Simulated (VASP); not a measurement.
# NaFe2O4 (P1) in VASP: notebook

The runs below take NaFe2O4 through single point, with PBEsol.

Program: VASP 6.6.1. These are calculated values, not measurements. Logs are shortened: lines on timing, memory, paths and dates and some standing lists are left out, and cuts for length are marked.

## Step 1: The cell of the first run

The typed cell holds 14 atoms: a = 5.950 Å, b = 6.087 Å, c = 5.920 Å, α = 76.75°, β = 75.53°, γ = 61.29°.

## Step 2: Single point, PBEsol, collinear spin, ferromagnetic start

INCAR

```
PREC = Accurate
ENCUT = 520
EDIFF = 1E-6
ISMEAR = -1
SIGMA = 0.05
LREAL = False
LASPH = True
NELM = 150
ALGO = Normal
ISIF = 2
LWAVE = False
LCHARG = False
ISPIN = 2
MAGMOM = 0 0 2.5 2.5 2.5 2.5 0 0 0 0 0 0 0 0
LORBIT = 11
LMAXMIX = 4
GGA = PS
NBANDS = 64
```

KPOINTS

```
regular mesh
0
Gamma
  2 2 2
```

POSCAR

```
NaFe2O4
1.0
   -2.9345510000     -5.1760900000      0.0000000000
    3.2021590000     -5.1760900000      0.0000000000
   -0.0882190000     -1.6505220000      5.6845960000
Na Fe O
2 4 8
Direct
    0.2019408039      0.2622794226      0.4948460717
    0.6956143622      0.8485356621      0.4889001787
    0.0180344160      0.4694479448     -0.0269324328
    0.5133511725      0.5216994840     -0.0157618941
    0.5075882253     -0.0253678584      0.0422193591
   -0.0030677106     -0.0005467720     -0.0050839145
    0.3564332842      0.2903446594      0.8496821938
    0.8685632001      0.3648030498      0.8185805992
    0.6659370094      0.6481850608      0.1583050053
    0.1448214962      0.6366222083      0.1221898619
    0.8443674786      0.8469644127      0.8782154440
    0.3970579280      0.8523328126      0.8662357008
    0.1323094000      0.1517269712      0.1800655667
    0.6123477343      0.1711075294      0.1694403613
```

Potentials or basis: VASP PAW PBE potentials, release 64 (Na_pv, Fe, O).

Command:

```
$ cat potpaw_PBE.64/Na_pv/POTCAR potpaw_PBE.64/Fe/POTCAR potpaw_PBE.64/O/POTCAR > POTCAR
$ mpirun -np 1 vasp_std > vasp.out
```

OUTCAR:

```text
PREC = Accurate
   ENCUT = 520
   EDIFF = 1E-6
   ISMEAR = -1
   LREAL = False
   LASPH = True
   NELM = 150
   ISIF = 2
   ISPIN = 2
   LORBIT = 11
   GGA = PS

 ion  position               nearest neighbor table
   1  0.202  0.262  0.495-  13 2.31   8 2.34
   2  0.696  0.849  0.489-  14 2.35   5 2.93
   3  0.018  0.469  0.973-   8 1.80   7 1.82  13 1.94  10 1.97   9 2.00  11 2.02   4 2.85   6 2.90
                             5 3.05
   4  0.513  0.522  0.984-  12 1.81   8 1.95  10 1.96   9 2.00  14 2.04   7 2.37   5 2.84   3 2.85
                             6 3.05   6 3.10
   5  0.508  0.975  0.042-   9 1.79  12 1.80  11 1.85   7 1.91  14 1.94  13 2.00   4 2.84   2 2.93
                             6 2.93   6 3.05   3 3.05
   6  0.997  0.999  0.995-  11 1.89  10 1.98   8 2.08  13 2.08  12 2.10  14 2.10   3 2.90   5 2.93
                             5 3.05   4 3.05   4 3.10
   7  0.356  0.290  0.850-   3 1.82   5 1.91   4 2.37
   8  0.869  0.365  0.819-   3 1.80   4 1.95   6 2.08   1 2.34
   9  0.666  0.648  0.158-   5 1.79   4 2.00   3 2.00
  10  0.145  0.637  0.122-   4 1.96   3 1.97   6 1.98
  11  0.844  0.847  0.878-   5 1.85   6 1.89   3 2.02
  12  0.397  0.852  0.866-   5 1.80   4 1.81   6 2.10
  13  0.132  0.152  0.180-   3 1.94   5 2.00   6 2.08   1 2.31
  14  0.612  0.171  0.169-   5 1.94   4 2.04   6 2.10   2 2.35

  Warning from LATTYP: Got some problem with cell dimensions!
  Tried to take original basis but could not verify dimensions!
  LATTYP: Found a triclinic cell.
 ALAT       =     5.9200200293
 B/A-ratio  =     2.0283516663
 C/A-ratio  =     1.0050783229
 COS(alpha) =     0.0029288241
 COS(beta)  =     0.2498858682
 COS(gamma) =     0.8698158299

  Lattice vectors:

 A1 = (  -0.0882190000,  -1.6505220000,   5.6845960000)
 A2 = (  -3.3785970000,   1.8750460000,  11.3691920000)
 A3 = (  -2.9345510000,  -5.1760900000,   0.0000000000)

Analysis of symmetry for initial positions (statically):
=====================================================================
 Subroutine PRICEL returns:
 Original cell was already a primitive cell.

 Routine SETGRP: Setting up the symmetry group for a
 triclinic supercell.

 Subroutine GETGRP returns: Found  1 space group operations
 (whereof  1 operations were pure point group operations)
 out of a pool of  2 trial point group operations.

The static configuration has the point symmetry C_1 .

Analysis of symmetry for dynamics (positions and initial velocities):
[... 197 lines left out ...]
      5     -21.0463      1.00000
      6     -21.0178      1.00000
[... 485 lines left out ...]
     58       4.7857      0.00000
     59       6.8709      0.00000
 Fermi energy:         2.1914757678

 spin component 2

 k-point     1 :       0.0000    0.0000    0.0000
  band No.  band energies     occupation
      1     -21.6149      1.00000
      2     -21.5254      1.00000
      3     -21.5026      1.00000
      4     -21.1261      1.00000
      5     -21.0426      1.00000
      6     -21.0122      1.00000
[... 485 lines left out ...]
     58       4.6588      0.00000
     59       7.0407      0.00000
 [bands above 59 left out]

------------------------ aborting loop because EDIFF is reached ----------------------------------------

  FORCE on cell =-STRESS in cart. coord.  units (eV):
  Direction    XX          YY          ZZ          XY          YZ          ZX
  --------------------------------------------------------------------------------------
  -------------------------------------------------------------------------------------
  Total      -11.9974149     -4.2340250      2.8059284      2.6534868      0.0565370     -2.1303311
  in kB     -106.4538165    -37.5687697     24.8971792     23.5445549      0.5016564    -18.9025613
  external PRESSURE =     -39.7084690 kB  Pullay stress =       0.0000000 kB

 VOLUME and BASIS-vectors are now :
 -----------------------------------------------------------------------------
  energy-cutoff  :      520.00
  volume of cell :      180.57
      direct lattice vectors                 reciprocal lattice vectors
    -2.934551000 -5.176090000  0.000000000    -0.162953765 -0.100810431 -0.031799173
     3.202159000 -5.176090000  0.000000000     0.162953765 -0.092385591 -0.024295277
    -0.088219000 -1.650522000  5.684596000     0.000000000  0.000000000  0.175913996

 POSITION                                       TOTAL-FORCE (eV/Angst)
 -----------------------------------------------------------------------------------
      0.20360     -3.21960      2.81300         0.314657     -0.196689     -0.174283
      0.63270     -8.79960      2.77920        -0.557163     -0.239709      0.329074
      1.36448     -4.12932      5.53150         0.292193     -1.333459      2.564684
      0.07728     -6.98202      5.59500        -1.240672      1.920596      1.484610
      1.62766     -7.74179      0.24000         1.931959     -1.914788     -1.062836
      0.18709    -11.97560      5.65570         0.259010     -0.368713      0.760978
     -0.19120     -4.75020      4.83010         0.282529     -0.635534     -1.434872
     -1.45290     -7.73510      4.65330         0.237192      0.802130     -0.780897
      0.10740     -7.06330      0.89990        -0.854983      0.985455      2.002581
      1.60280     -4.24650      0.69460        -0.993805     -0.433175      0.570780
      0.15680    -10.20400      4.99230         0.155389     -0.456627     -2.568126
      1.48770     -7.89670      4.92420         0.525585      1.107970     -2.010336
      0.08170     -1.76740      1.02360        -0.206675      0.606362      0.108137
     -1.26400     -4.33490      0.96320        -0.145216      0.156181      0.210506
 -----------------------------------------------------------------------------------
    total drift:                                0.000918      0.000096     -0.002464

  FREE ENERGIE OF THE ION-ELECTRON SYSTEM (eV)
  ---------------------------------------------------
  free  energy   TOTEN  =       -96.4111841861 eV

  energy  without entropy=      -96.3135684873  energy(sigma->0) =      -96.36237634

 total charge

# of ion       s       p       d       tot
------------------------------------------
    1        0.046   5.984   0.000   6.029
    2        0.040   5.978   0.000   6.018
    3        0.453   0.705   6.192   7.351
    4        0.403   0.573   6.076   7.053
    5        0.486   0.800   6.233   7.519
    6        0.373   0.505   5.988   6.865
    7        1.577   3.354   0.000   4.931
    8        1.562   3.418   0.000   4.979
    9        1.577   3.378   0.000   4.955
   10        1.570   3.368   0.000   4.939
   11        1.576   3.387   0.000   4.963
   12        1.573   3.430   0.000   5.003
   13        1.567   3.356   0.000   4.923
   14        1.563   3.370   0.000   4.933
--------------------------------------------------
tot         14.366  41.606  24.489  80.462

 magnetization (x)

# of ion       s       p       d       tot
------------------------------------------
    1        0.003   0.002   0.000   0.004
    2        0.002   0.001   0.000   0.003
    3        0.017   0.018   1.771   1.806
    4        0.023   0.022   2.666   2.712
    5       -0.001   0.002  -1.816  -1.815
    6        0.022   0.020   3.319   3.361
    7        0.005   0.073   0.000   0.077
    8        0.007   0.135   0.000   0.142
    9        0.005  -0.007   0.000  -0.002
   10        0.010   0.076   0.000   0.086
   11        0.008   0.048   0.000   0.056
   12        0.007   0.045   0.000   0.052
   13        0.005   0.055   0.000   0.059
   14        0.006   0.041   0.000   0.047
--------------------------------------------------
tot          0.119   0.531   5.940   6.590
```

stdout:

```text
POSCAR found type information on POSCAR NaFeO
 POSCAR found :  3 types and      14 ions
 scaLAPACK will be used
 -----------------------------------------------------------------------------
|                                                                             |
|                                                                             |
|     You enforced a specific xc type in the INCAR file but a different       |
|     I HOPE YOU KNOW WHAT YOU ARE DOING!                                     |
|                                                                             |
 -----------------------------------------------------------------------------

 LDA part: xc-table for (Slater+PW92), standard interpolation
 POSCAR, INCAR and KPOINTS ok, starting setup
 FFT: planning ... GRIDC
 FFT: planning ... GRID_SOFT
 FFT: planning ... GRID
 WAVECAR not read
 entering main loop
```

Wall time 8.5 min (1 thread of Intel Xeon Platinum 8259CL at 2.50GHz (Skylake/Cascade Lake), shared host); peak memory 0.47 GiB.

What came out:

```yaml
Free_energy: -96.4112 eV
Pressure: -4.0 GPa
Largest_force: 2.920 eV/Å
Net_moment: 6.84 μB per cell
Site_moments: Na +0.00; Fe +1.81, +2.71, -1.81, +3.36; O +0.08, +0.14, -0.00, +0.09, +0.06, +0.05 (each value once) μB
Valence_electrons_inside_the_program's_atomic_spheres: Na 6.03, 6.02; Fe 7.35, 7.05, 7.52, 6.87; O 4.93, 4.98, 4.96, 4.94, 5.00, 4.92 (each value once)
```

Forces on the atoms (eV/Å):
```
Na   0.315 -0.197 -0.174
Na  -0.557 -0.240  0.329
Fe   0.292 -1.333  2.565
Fe  -1.241  1.921  1.485
Fe   1.932 -1.915 -1.063
Fe   0.259 -0.369  0.761
O    0.283 -0.636 -1.435
O    0.237  0.802 -0.781
O   -0.855  0.985  2.003
O   -0.994 -0.433  0.571
O    0.155 -0.457 -2.568
O    0.526  1.108 -2.010
O   -0.207  0.606  0.108
O   -0.145  0.156  0.211
```

Levels at points of the mesh, in eV from the Fermi level:
Spin up:
```tsv
k point	band 48	band 49	band 50	band 51	band 52	band 53
(0.00, 0.00, 0.00)	-0.73	-0.67	-0.38	0.05	0.38	0.46
(0.50, 0.00, 0.00)	-0.82	-0.78	0.00	0.06	0.16	0.27
(0.00, 0.50, 0.00)	-1.02	-0.47	-0.12	0.01	0.13	0.34
(0.50, 0.50, 0.00)	-0.76	-0.56	-0.46	-0.18	0.18	0.35
(0.00, 0.00, 0.50)	-0.74	-0.65	-0.38	0.05	0.38	0.45
(0.50, 0.00, 0.50)	-0.83	-0.68	0.00	0.04	0.16	0.25
(0.00, 0.50, 0.50)	-1.00	-0.47	-0.12	-0.04	0.11	0.36
(0.50, 0.50, 0.50)	-0.77	-0.54	-0.43	-0.17	0.18	0.35
```
Spin down:
```csv
k point,band 39,band 40,band 41,band 42,band 43,band 44,band 45,band 46,band 47,band 48
"(0.00, 0.00, 0.00)",-1.82,-1.71,-1.56,-0.41,-0.21,-0.16,-0.03,0.21,0.28,0.34
"(0.50, 0.00, 0.00)",-1.70,-1.45,-1.38,-0.21,-0.09,0.04,0.22,0.32,0.34,0.55
"(0.00, 0.50, 0.00)",-1.73,-1.39,-1.34,-0.29,-0.07,0.08,0.20,0.25,0.29,0.54
"(0.50, 0.50, 0.00)",-1.74,-1.57,-1.26,-0.37,-0.19,-0.01,0.24,0.29,0.37,0.60
"(0.00, 0.00, 0.50)",-1.87,-1.73,-1.56,-0.40,-0.21,-0.17,-0.03,0.20,0.28,0.33
"(0.50, 0.00, 0.50)",-1.68,-1.55,-1.38,-0.23,-0.08,0.02,0.21,0.31,0.32,0.53
"(0.00, 0.50, 0.50)",-1.74,-1.39,-1.35,-0.31,-0.08,0.08,0.18,0.24,0.29,0.53
"(0.50, 0.50, 0.50)",-1.74,-1.58,-1.29,-0.35,-0.22,0.00,0.24,0.29,0.35,0.59
```

Caveat: the k points lie up to 0.61 Å⁻¹ apart; the PAW data sets were made with another functional, which shifts forces and pressure a little; semilocal functionals often make such compounds metallic where correlation or magnetic order opens a gap, which also shifts bond lengths; the run started ferromagnetic, and an antiferromagnetic order may lie lower in energy. With open d or f shells a metallic result of PBEsol can be an artefact of self-interaction; +U or a hybrid may open a gap.

(Continued in part 2 of 2.)
